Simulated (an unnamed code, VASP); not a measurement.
# ZrS2: VASP beside the unnamed code

Aim: how closely do two programs agree when they are given the same cell, functional and k mesh? The cell is taken from a series of runs on this material, whose earlier steps may have relaxed, scaled, displaced or heated it; both programs get it as it stands.

Program: the unnamed code. Level of theory: plane waves, with VASP 6.6.1 beside it; PBEsol. Results are calculated unless marked as measured.

**1. Set-up**

Symmetry: P-3m1, No. 164, trigonal system. The conventional cell has a = 3.628 Å, b = 3.628 Å, c = 5.887 Å, α = 90.00°, β = 90.00°, γ = 120.00°. Nearest to Zr lie 6 S at 2.55 Å. Nearest to S lie 3 Zr at 2.55 Å. Farther neighbours and most contacts between anions are not listed.

**2. The unnamed code: relaxation of cell and atoms, PBEsol**

The unnamed code runs on its default PAW (the set named soft_2) files.

The relaxed volume is the usual yardstick between codes: in a stiff, nearly cubic crystal its relative difference is about their pressure difference at one cell divided by the bulk modulus.

input.yaml reads:

```yaml
crystal:
  lattice:
    - [3.6279425759, 0.0, 0.0]
    - [-1.8139712879, 3.1418904342, 0.0]
    - [0.0, 0.0, 5.8866989537]
  atoms:
    - { symbol: Zr, position: [0.0, 0.0, 0.0] }
    - { symbol: S, position: [0.6666666667, 0.3333333333, 0.7532235576] }
    - { symbol: S, position: [0.3333333333, 0.6666666667, 0.2467764424] }
kpoints:
  mp_grid: { grid: [9, 9, 4] }
hamiltonian:
  xc: pbesol
scf:
  occupations: { method: fixed }
output:
  forces: true
  stress: true
  eigenvalues: true
relax:
  adjacent_minimum: "off"
  f_tol: 0.001
  max_steps: 60
  cell: { stress_tol: 0.01 }
```

Started as:

```bash
dft run input.yaml --threads 4 --pin off --max-ram 16384MiB --backend cpu --events-out ev --progress --plain --runs-dir out
```

Numbers of over 12 decimals in the logs are rounded to 6 here.

Output:

```text
Engine: dft, aarch64-unknown-linux-gnu
Pseudopotentials: kind: paw
Pseudopotential: Zr, paw, valence charge 12, recommended cutoff 420 eV (normal), Zr.paw
Pseudopotential: S, paw, valence charge 6, recommended cutoff 420 eV (normal), S.paw
Functional definition: PBEsol
  exchange = pbesol_x
  correlation = pbesol_c
Crystal: 3 atoms, lattice volume = 67.100 Å³
Basis set: ecut = 420 eV, 1315 PW (Γ), exchange–correlation on 50×50×80 points (8 copies of the dense FFT grid, shifted against one another)
Bands: 16, of which v1, the nominal top of the filled ones, is band 12 counted from 1 (11 counted from 0)
Symmetry: 12 space group operations
Space group: P-3m1 (ITA 164), of the structure as read, at distance tolerance 4.1e-5 Å
k-points: 43 of 324
Non-local potential: Zr, projectors of the file, l = 0: 3, l = 1: 2, l = 2: 2, l = 3: 2
Non-local potential: S, projectors of the file, l = 0: 2, l = 1: 2, l = 2: 2
PAW form: soft (Blöchl's): semilocal exchange-correlation on the pseudo side does not see the compensation charge
PAW frozen core: Zr, regenerated for the run's functional, and the local potential with it (the file was generated under x = pbe(κ = 0.804, μ = 0.219515), c = pbe(β = 0.066725))
PAW frozen core: S, regenerated for the run's functional, and the local potential with it (the file was generated under x = pbe(κ = 0.804, μ = 0.219515), c = pbe(β = 0.066725))
PAW one-centre angular grid: Zr, 590 points (default); XC on 64 Gauss nodes
PAW one-centre angular grid: S, 110 points (default); XC on 64 Gauss nodes
Initial density: superposition of atomic densities (neutral atoms: chi_scale 0, normalization atom), corrected by the library's trained network
Initial wavefunctions: pseudopotential atomic-orbital guess
Functional: x = pbesol(κ = 0.804, μ = 0.123457), c = pbesol(β = 0.046)
SCF iter   1: F=—  HF=-5903.163036 eV  |F-HF|=—  |Δ(HF+E_count)|=         —  Δρ=5.41e-3  dr2=4.24e-2  ethr=1.77e-3  ⟨swp⟩=4.8  Hψ=3368  notcnv=0  defer=71
preconditioner: auto → Resta (q_TF=auto, 2.299 Å⁻¹)  ε∞=6.4  [insulator: Δε(μ)=0.724 eV  Ē_g=7.803 eV  n_scr=22 (ndim 8)  ℏωp=18.1 eV  f_vac=0.015  ε∞_Penn≈6.4]
SCF iter   2: F=—  HF=-5903.154808 eV  |F-HF|=—  |Δ(HF+E_count)|=   8.23e-3  Δρ=1.72e-3  dr2=1.96e-3  ethr=1.77e-4  ⟨swp⟩=1.9  Hψ=1097  notcnv=0  defer=82
SCF iter   3: F=—  HF=-5903.154655 eV  |F-HF|=—  |Δ(HF+E_count)|=   1.53e-4  Δρ=8.66e-4  dr2=5.16e-4  ethr=8.16e-6  ⟨swp⟩=3.0  Hψ=1077  notcnv=0  defer=83
SCF iter   4: F=—  HF=-5903.154672 eV  |F-HF|=—  |Δ(HF+E_count)|=   1.77e-5  Δρ=1.28e-4  dr2=1.10e-5  ethr=2.15e-6  ⟨swp⟩=2.3  Hψ=1127  notcnv=0  defer=83
SCF iter   5: F=—  HF=-5903.154720 eV  |F-HF|=—  |Δ(HF+E_count)|=   4.76e-5  Δρ=3.03e-5  dr2=8.86e-7  ethr=4.58e-8  ⟨swp⟩=2.2  Hψ=1031  notcnv=0
SCF iter   6: F=-5903.154721 eV  HF=-5903.154721 eV  |F-HF|=4.12e-8  |Δ(HF+E_count)|=   1.29e-6  Δρ=6.99e-6  dr2=6.28e-8  ethr=4.17e-10  ⟨swp⟩=7.0  Hψ=3515  notcnv=0
SCF 1 converged in 6 iterations: F = -5903.154721 eV  dr2 = 6.28e-8
  greatest PAW one-centre occupation: 0.996 electrons in one spin orbital (limit 2), on the Zr atom at site 0 (counted from 0), in its partial waves of l = 0
relax step   1: F+E_penalty+E_count = -5903.15472147 eV  Δ(F+E_penalty+E_count) = +0.000e0 eV  max|allowed force component| = 1.215e-4 eV/Å  Δτ_max = 0.0000 Å  P = +0.000 GPa  Ω = 67.100 Å³  (6 SCF iters, dr2 threshold 1.00e-7 eV, accepted)
Initial density: handed on by an earlier stage of this run
Initial wavefunctions: pseudopotential atomic-orbital guess (no wavefunctions were taken with the density)
iter 1 solved again at ethr=8.30e-8 eV; its pass at ethr=3.10e-3 eV (dr2=1.99e-5 eV) is discarded
SCF iter   1: F=—  HF=-5903.154684 eV  |F-HF|=—  |Δ(HF+E_count)|=         —  Δρ=7.14e-6  dr2=6.52e-8  ethr=8.30e-8  ⟨swp⟩=3.0  Hψ=5311  notcnv=0  defer=83
preconditioner: auto → Resta (q_TF=auto, 2.299 Å⁻¹)  ε∞=6.3  [insulator: Δε(μ)=0.808 eV  Ē_g=7.868 eV  n_scr=22 (ndim 8)  ℏωp=18.1 eV  f_vac=0.014  ε∞_Penn≈6.3]
SCF iter   2: F=—  HF=-5903.154721 eV  |F-HF|=—  |Δ(HF+E_count)|=   3.71e-5  Δρ=4.50e-6  dr2=2.07e-8  ethr=2.72e-10  ⟨swp⟩=2.0  Hψ=983  notcnv=0  defer=7
SCF iter   3: F=—  HF=-5903.154721 eV  |F-HF|=—  |Δ(HF+E_count)|=   3.32e-8  Δρ=1.97e-6  dr2=7.17e-9  ethr=8.63e-11  ⟨swp⟩=2.0  Hψ=949  notcnv=0  defer=7
SCF iter   4: F=—  HF=-5903.154722 eV  |F-HF|=—  |Δ(HF+E_count)|=   6.28e-9  Δρ=5.34e-7  dr2=1.46e-10  ethr=2.99e-11  ⟨swp⟩=2.0  Hψ=968  notcnv=0  defer=7
SCF iter   5: F=—  HF=-5903.154722 eV  |F-HF|=—  |Δ(HF+E_count)|=  1.80e-10  Δρ=1.18e-7  dr2=9.18e-12  ethr=1.00e-12  ⟨swp⟩=2.2  Hψ=945  notcnv=0  defer=7
SCF iter   6: F=-5903.154722 eV  HF=-5903.154722 eV  |F-HF|=2.73e-12  |Δ(HF+E_count)|=  1.82e-12  Δρ=4.32e-8  dr2=1.01e-12  ethr=1.00e-12  ⟨swp⟩=7.4  Hψ=3523  notcnv=0
SCF 2 converged in 6 iterations: F = -5903.154722 eV  dr2 = 1.01e-12
relax step   2: F+E_penalty+E_count = -5903.15472150 eV  Δ(F+E_penalty+E_count) = -3.056e-8 eV  max|allowed force component| = 7.790e-5 eV/Å  Δτ_max = 0.0000 Å  P = +0.000 GPa  Ω = 67.100 Å³  stress off target by 2.35e-3 GPa  SCF on the basis re-selected at this cell (its energy is not comparable with the rows above)  (6 SCF iters)
basis re-selected at this cell: Δ(F+E_penalty+E_count) = -3.056e-8 eV, ΔP = -0.000 GPa vs the last step (what re-selecting the basis moved, of the pressure what is left beyond the Pulay correction that the steps carried, after the strain that the cell walked since its last selection, with what the two solves' SCF thresholds leave and, on support functions, any second-order correction that the steps lacked; it is no m [...]
SCF converged after 6 iterations
Free energy (F): -5903.154722 eV
Harris-Foulkes:  -5903.154722 eV  (|F-HF|=2.73e-12)
Internal energy: -5903.154722 eV  (E = F + TS)
E sigma→0 (E₀):  -5903.154722 eV
Fermi energy:    7.191297 eV
--- Per-component energies (eV) ---
  E_band       = -162.235159
  E_kinetic    = 546.895136
  E_local      = -1300.509172  (includes V_loc(G=0)·N_el)
  E_nonlocal   = 136.704856
  E_hartree    = 455.722633
  E_xc         = -353.605658
  E_vxc        = -366.177663  (∫ρ·V_xc dr)
  E_paw        = -4067.742537  (= ΣΔE_a)
  E_vpaw       = -90.593592  (= ΣTr[D̂ρ^β])
  E_aug_tail   = 0.000025  (compensation charges beyond the density's cutoff)
  E_ewald      = -1320.909625
  E_core_change = 0.289619  (= ΣΔE_core)
  E_smearing   = -0.000000  (= −TS)
  E_closure    = -0.000000  (closes the sum)
  Σ components = -5903.154722   (vs F -5903.154722, Δ=0.00e0)
--- Forces (eV/Å), atoms counted from 1 ---
  atom   1  Zr     0.00000000    -0.00000000     0.00000000
  atom   2  S     -0.00000000     0.00000000    -0.00007790
  atom   3  S      0.00000000    -0.00000000     0.00007790
  max |Σ_I F_I| component: 3.70e-17 eV/Å
--- Stress (GPa, compression-positive) ---
       -0.001055       0.000000      -0.000000
       -0.000000      -0.001055       0.000000
       -0.000000       0.000000       0.002349
  P = ⅓ Tr σ = 0.0001 GPa (0.001 kbar)
--- Band table (eV; the first three rows and the last of 43) ---
  k-point 0: bands = [... 8 lower, 4.3547, 7.1164, 7.1164, 7.1702, 8.7119, 8.7119, 9.4331, 12.1224]
  k-point 1: bands = [... 8 lower, 4.3744, 6.2731, 7.0441, 7.0441, 8.6934, 8.6934, 9.7253, 12.3175]
  k-point 2: bands = [... 8 lower, 4.3947, 5.2715, 6.9737, 6.9737, 8.6744, 8.6744, 9.8647, 12.5279]
  k-point 42: bands = [... 8 lower, 4.0251, 5.0934, 5.3091, 5.3091, 9.5217, 10.0252, 10.0252, 12.8712]
--- Relaxed structure (1 steps of the walk, 1 accepted, 1 SCFs on fresh bases) ---
  F+E_penalty+E_count = -5903.15472150 eV   max|allowed force component| = 7.790e-5 eV/Å   (the final SCF, on the basis selected at the relaxed cell)
  cell:  # Å, volume = 67.1001 Å³
    - [3.627943, -2.8867511987828303e-11, 0.0]
    - [-1.813971, 3.141890, 0.0]
    - [0.0, 0.0, 5.8866989537]
  atoms:
    - { symbol: Zr, position: [0.0, 0.0, 0.0] }
    - { symbol: S, position: [0.666667, 0.333333, 0.753224] }
    - { symbol: S, position: [0.333333, 0.666667, 0.246776] }
```

The job ended after 2.5 s (4 threads of Arm Neoverse V1, shared host; peak memory 0.38 GiB).

**3. VASP: relaxation of cell and atoms, PBEsol**

The same cell, functional and mesh now go to VASP, with its own data sets.

Lines of VASP's logs that name or quote its potential files are left out.

INCAR reads:

```
SYSTEM = ZrS2
PREC = Accurate
ENCUT = 500
EDIFF = 1E-07
NELM = 120
ISMEAR = 0
SIGMA = 0.01
LREAL = .FALSE.
ALGO = Normal
GGA = PS
NBANDS = 18
LASPH = .TRUE.
LORBIT = 11
LWAVE = .FALSE.
LCHARG = .FALSE.
ISIF = 3
IBRION = 2
NSW = 80
EDIFFG = -0.005
GGA_COMPAT = .FALSE.
NELMIN = 4
EFERMI = MIDGAP
KPAR = 2
```

POSCAR reads:

```
ZrS2
1.0
    3.6279430000      0.0000000000      0.0000000000
   -1.8139710000      3.1418900000      0.0000000000
    0.0000000000      0.0000000000      5.8866990000
Zr S
1 2
Direct
    0.0000000000      0.0000000000      0.0000000000
    0.6666665360      0.3333334394      0.7532234959
    0.3333333475      0.6666668789      0.2467765041
```

KPOINTS reads:

```
Automatic mesh
0
Gamma
9 9 4
0 0 0
```

PAW data sets: Zr_sv and S (PBE family, release 64).

Started as:

```bash
mpirun -np 2 vasp_std
```

Output:

```text
[banner, memory and clock lines left out]
running    2 mpi-ranks, on    1 nodes
 distrk:  each k-point on    1 cores,    2 groups
 distr:  one band on    1 cores,    1 groups

 POSCAR found type information on POSCAR ZrS
 POSCAR found :  2 types and       3 ions
|                                                                             |
|               ----> ADVICE to this user running VASP <----                  |
|                                                                             |
|     You enforced a specific xc type in the INCAR file but a different       |
|     [... a line on the potential file left out ...]
|     I HOPE YOU KNOW WHAT YOU ARE DOING!                                     |
|                                                                             |

 LDA part: xc-table for (Slater+PW92), standard interpolation
 POSCAR, INCAR and KPOINTS ok, starting setup
 FFT: planning ... GRIDC
 FFT: planning ... GRID_SOFT
 FFT: planning ... GRID
 WAVECAR not read
 entering main loop
       N       E                     dE             d eps       ncg     rms          rms(c)
DAV:   1     0.167458648570E+03    0.16746E+03   -0.11799E+04  1548   0.120E+03
DAV:   2    -0.144925386012E+02   -0.18195E+03   -0.17846E+03  2014   0.288E+02
DAV:   3    -0.242970142899E+02   -0.98045E+01   -0.97599E+01  2600   0.609E+01
DAV:   4    -0.244939757295E+02   -0.19696E+00   -0.19676E+00  2224   0.777E+00
DAV:   5    -0.244988891613E+02   -0.49134E-02   -0.49126E-02  2340   0.104E+00    0.171E+01
DAV:   6    -0.226400100086E+02    0.18589E+01   -0.58921E+00  1774   0.140E+01    0.803E+00
DAV:   7    -0.225610347933E+02    0.78975E-01   -0.58452E-01  2284   0.423E+00    0.358E+00
DAV:   8    -0.225600743071E+02    0.96049E-03   -0.76118E-02  1972   0.170E+00    0.742E-01
DAV:   9    -0.225594213487E+02    0.65296E-03   -0.90356E-03  1878   0.640E-01    0.457E-01
DAV:  10    -0.225596024121E+02   -0.18106E-03   -0.22119E-03  2088   0.342E-01    0.259E-01
DAV:  11    -0.225595157216E+02    0.86690E-04   -0.27063E-04  1848   0.118E-01    0.476E-02
DAV:  12    -0.225595322708E+02   -0.16549E-04   -0.72447E-05  1808   0.502E-02    0.340E-02
DAV:  13    -0.225595290668E+02    0.32040E-05   -0.79809E-06  1986   0.154E-02    0.107E-02
DAV:  14    -0.225595290301E+02    0.36680E-07   -0.83710E-07  2144   0.467E-03
   1 F= -.22559529E+02 E0= -.22559529E+02  d E =-.225595E+02
[...]
2 F= -.22559528E+02 E0= -.22559528E+02  d E =0.640365E-06
[...]
3 F= -.22559544E+02 E0= -.22559544E+02  d E =-.146033E-04
 curvature:  -0.25 expect dE=-0.207E-05 dE for cont linesearch -0.193E-08
 trial: gam= 0.12586 g(F)=  0.294E-05 g(S)=  0.531E-05 ort = 0.680E-06 (trialstep = 0.898E+00)
 search vector abs. value=  0.938E-05
 bond charge predicted
       N       E                     dE             d eps       ncg     rms          rms(c)
DAV:   1    -0.225595590391E+02   -0.15424E-04   -0.58604E-04  1596   0.188E-01    0.280E-02
DAV:   2    -0.225595509624E+02    0.80767E-05   -0.38727E-05  1844   0.472E-02    0.102E-02
DAV:   3    -0.225595484977E+02    0.24648E-05   -0.64199E-06  2194   0.189E-02    0.539E-03
DAV:   4    -0.225595487022E+02   -0.20455E-06   -0.80844E-07  2292   0.518E-03    0.343E-03
DAV:   5    -0.225595489980E+02   -0.29578E-06   -0.89698E-08  1008   0.198E-03    0.179E-03
DAV:   6    -0.225595492866E+02   -0.28863E-06   -0.25369E-07  1774   0.223E-03    0.530E-04
DAV:   7    -0.225595493077E+02   -0.21118E-07   -0.11679E-08   834   0.692E-04
   4 F= -.22559549E+02 E0= -.22559549E+02  d E =-.567437E-05
 trial-energy change:   -0.000006  1 .order   -0.000006   -0.000007   -0.000004
 step:   2.0248(harm=  2.0248)  dis= 0.00076  next Energy=   -22.559552 (dE=-0.845E-05)
 reached required accuracy - stopping structural energy minimisation
```

Parts of OUTCAR (step 3):

```text
ion  position               nearest neighbor table
   1  0.000  0.000  0.000-   3 2.55   2 2.55   2 2.55   3 2.55   3 2.55   2 2.55
   2  0.667  0.333  0.753-   1 2.55   1 2.55   1 2.55
   3  0.333  0.667  0.247-   1 2.55   1 2.55   1 2.55

  LATTYP: Found a hexagonal cell.
 ALAT       =     3.6279430000
 C/A-ratio  =     1.6225996384

 Subroutine GETGRP returns: Found 12 space group operations
 (whereof 12 operations were pure point group operations)

The static configuration has the point symmetry D_3d.

 Found     43 irreducible k-points:

   k-points           NKPTS =     43   k-points in BZ     NKDIM =     43   number of bands    NBANDS=     18

   dimension x,y,z NGX =    28 NGY =   28 NGZ =   48
   dimension x,y,z NGXF=    56 NGYF=   56 NGZF=   96

   ENCUT  =  500.0 eV  36.75 Ry    6.06 a.u.   6.61  6.61 10.73*2*pi/ulx,y,z

   NELECT =      24.0000    total number of electrons

 k-points in reciprocal lattice and weights: Automatic mesh
   0.00000000  0.00000000  0.00000000       0.003
   0.11111111  0.00000000  0.00000000       0.019
   0.22222222  0.00000000  0.00000000       0.019
   0.33333333  0.00000000  0.00000000       0.019
   0.44444444  0.00000000  0.00000000       0.019
   0.11111111  0.11111111  0.00000000       0.019
   0.22222222  0.11111111  0.00000000       0.037
   0.33333333  0.11111111  0.00000000       0.037
   0.44444444  0.11111111  0.00000000       0.019
[...]
0.33333333  0.22222222  0.50000000       0.037
   0.33333333  0.33333333  0.50000000       0.006

 average (electrostatic) potential at core
       1 -78.8173       2 -85.7956       3 -85.7956

 E-fermi :   5.1333

 k-point     1 :       0.0000    0.0000    0.0000
  band No.  band energies     occupation
    ...
      8       1.9044      2.00000
      9       1.9044      2.00000
     10       4.6603      2.00000
     11       4.6603      2.00000
     12       4.7094      2.00000
     13       6.2600      0.00000
     14       6.2601      0.00000
     15       6.9711      0.00000
     16       9.6719      0.00000
     17       9.6719      0.00000
    ...

 k-point     2 :       0.1111    0.0000    0.0000
  band No.  band energies     occupation
    ...
      8       1.7618      2.00000
      9       1.9839      2.00000
     10       3.8306      2.00000
     11       4.2988      2.00000
     12       4.7282      2.00000
     13       6.3363      0.00000
     14       6.6766      0.00000
     15       7.1236      0.00000
     16       9.3265      0.00000
     17       9.6472      0.00000
    ...

 k-point     3 :       0.2222    0.0000    0.0000
  band No.  band energies     occupation
    ...
      8       1.5689      2.00000
      9       2.1512      2.00000
     10       2.4438      2.00000
     11       3.7885      2.00000
     12       4.4006      2.00000
     13       6.1371      0.00000
     14       7.3008      0.00000
     15       7.5510      0.00000
     16       9.5417      0.00000
     17       9.7789      0.00000
    ...

  Total       -0.0052880     -0.0052880     -0.0057377     -0.0000000      0.0000000      0.0000000
  in kB       -0.1262267     -0.1262266     -0.1369619     -0.0000000      0.0000000      0.0000000
  external PRESSURE =      -0.1298051 kB  Pullay stress =       0.0000000 kB

  energy-cutoff  :      500.00
  volume of cell :       67.12
      direct lattice vectors                 reciprocal lattice vectors
     3.627919366 -0.000000000  0.000000000     0.275640084  0.159140874 -0.000000000
    -1.813959183  3.141869532 -0.000000000     0.000000000  0.318281835  0.000000000
     0.000000000 -0.000000000  5.888508126    -0.000000000  0.000000000  0.169822301

 POSITION                                       TOTAL-FORCE (eV/Angst)
 -----------------------------------------------------------------------------------
      1.81396      3.14187     -0.00000        -0.000000      0.000000      0.000000
      1.81396      1.04729      4.43461         0.000000     -0.000000     -0.004107
     -0.00000      2.09458      1.45390        -0.000000      0.000000      0.004107
 -----------------------------------------------------------------------------------
    total drift:                                0.000512     -0.000512      0.000000

  FREE ENERGIE OF THE ION-ELECTRON SYSTEM (eV)
  ---------------------------------------------------
  free  energy   TOTEN  =       -22.5595493077 eV

  energy  without entropy=      -22.5595493077  energy(sigma->0) =      -22.55954931

 reached required accuracy - stopping structural energy minimisation

 total charge
# of ion       s       p       d       tot
------------------------------------------
    1        2.177   6.024   1.478   9.680
    2        1.340   2.393   0.000   3.734
    3        1.340   2.393   0.000   3.734
--------------------------------------------------
tot          4.858  10.811   1.478  17.147

[... 3 further parts left out ...]
```

The gap is read on the k-mesh alone, so it is an upper bound where the band edges lie off the mesh. The PAW data sets were made with PBE, which is usual practice but a small mismatch for other functionals. The run keeps the 12 symmetry operations of its start, so it cannot find a distortion of lower symmetry.

**4. Comparison**

Known differences besides the potentials themselves: fixed occupations in the unnamed code, narrow Gaussian smearing in VASP; the cutoff is 420 eV in the unnamed code and 500 eV in VASP; the unnamed code makes its cores anew for this functional, VASP keeps those of its PBE data sets; the unnamed code adds a Pulay correction to the stress that steers its cell, VASP none. Total energies have different zeros and are not compared.

Compared:

```
                                         quantity  unnamed  VASP  difference
                                      volume (Å³)   67.10  67.12     -0.03 %
edge a after relaxation, in the typed setting (Å)   3.628  3.628     +0.00 %
edge c after relaxation, in the typed setting (Å)   5.887  5.888     -0.03 %
```

**5. Summary of results**

* difference in edge c after relaxation, in the typed setting (relaxation of cell and atoms, PBEsol): -0.031 %

**Reading.** The difference in edge c after relaxation, in the typed setting is -0.031 % (relaxation of cell and atoms, PBEsol), within the 1.2 % picked in this series as the mark of a large difference, as far as the stopping tolerances let one tell. 3 further pairs of this series are not shown here. How closely two codes agree says nothing of how well the functional describes the real material.

[Lines on the potential files, build, host, timing and source positions are cut from VASP's logs without a mark.]

[Logs are printed without paths, hosts, clocks, repeated set-up lines and the standing remarks that a program may print on its own settings, such as how far it seeks lower states.]

[Hosts, paths, dates, database ids (printed as entryN), source tags and the programs' standing remarks are cut or masked in the printed files.]

[VASP runs that did not converge can be left out without a line of their own.]
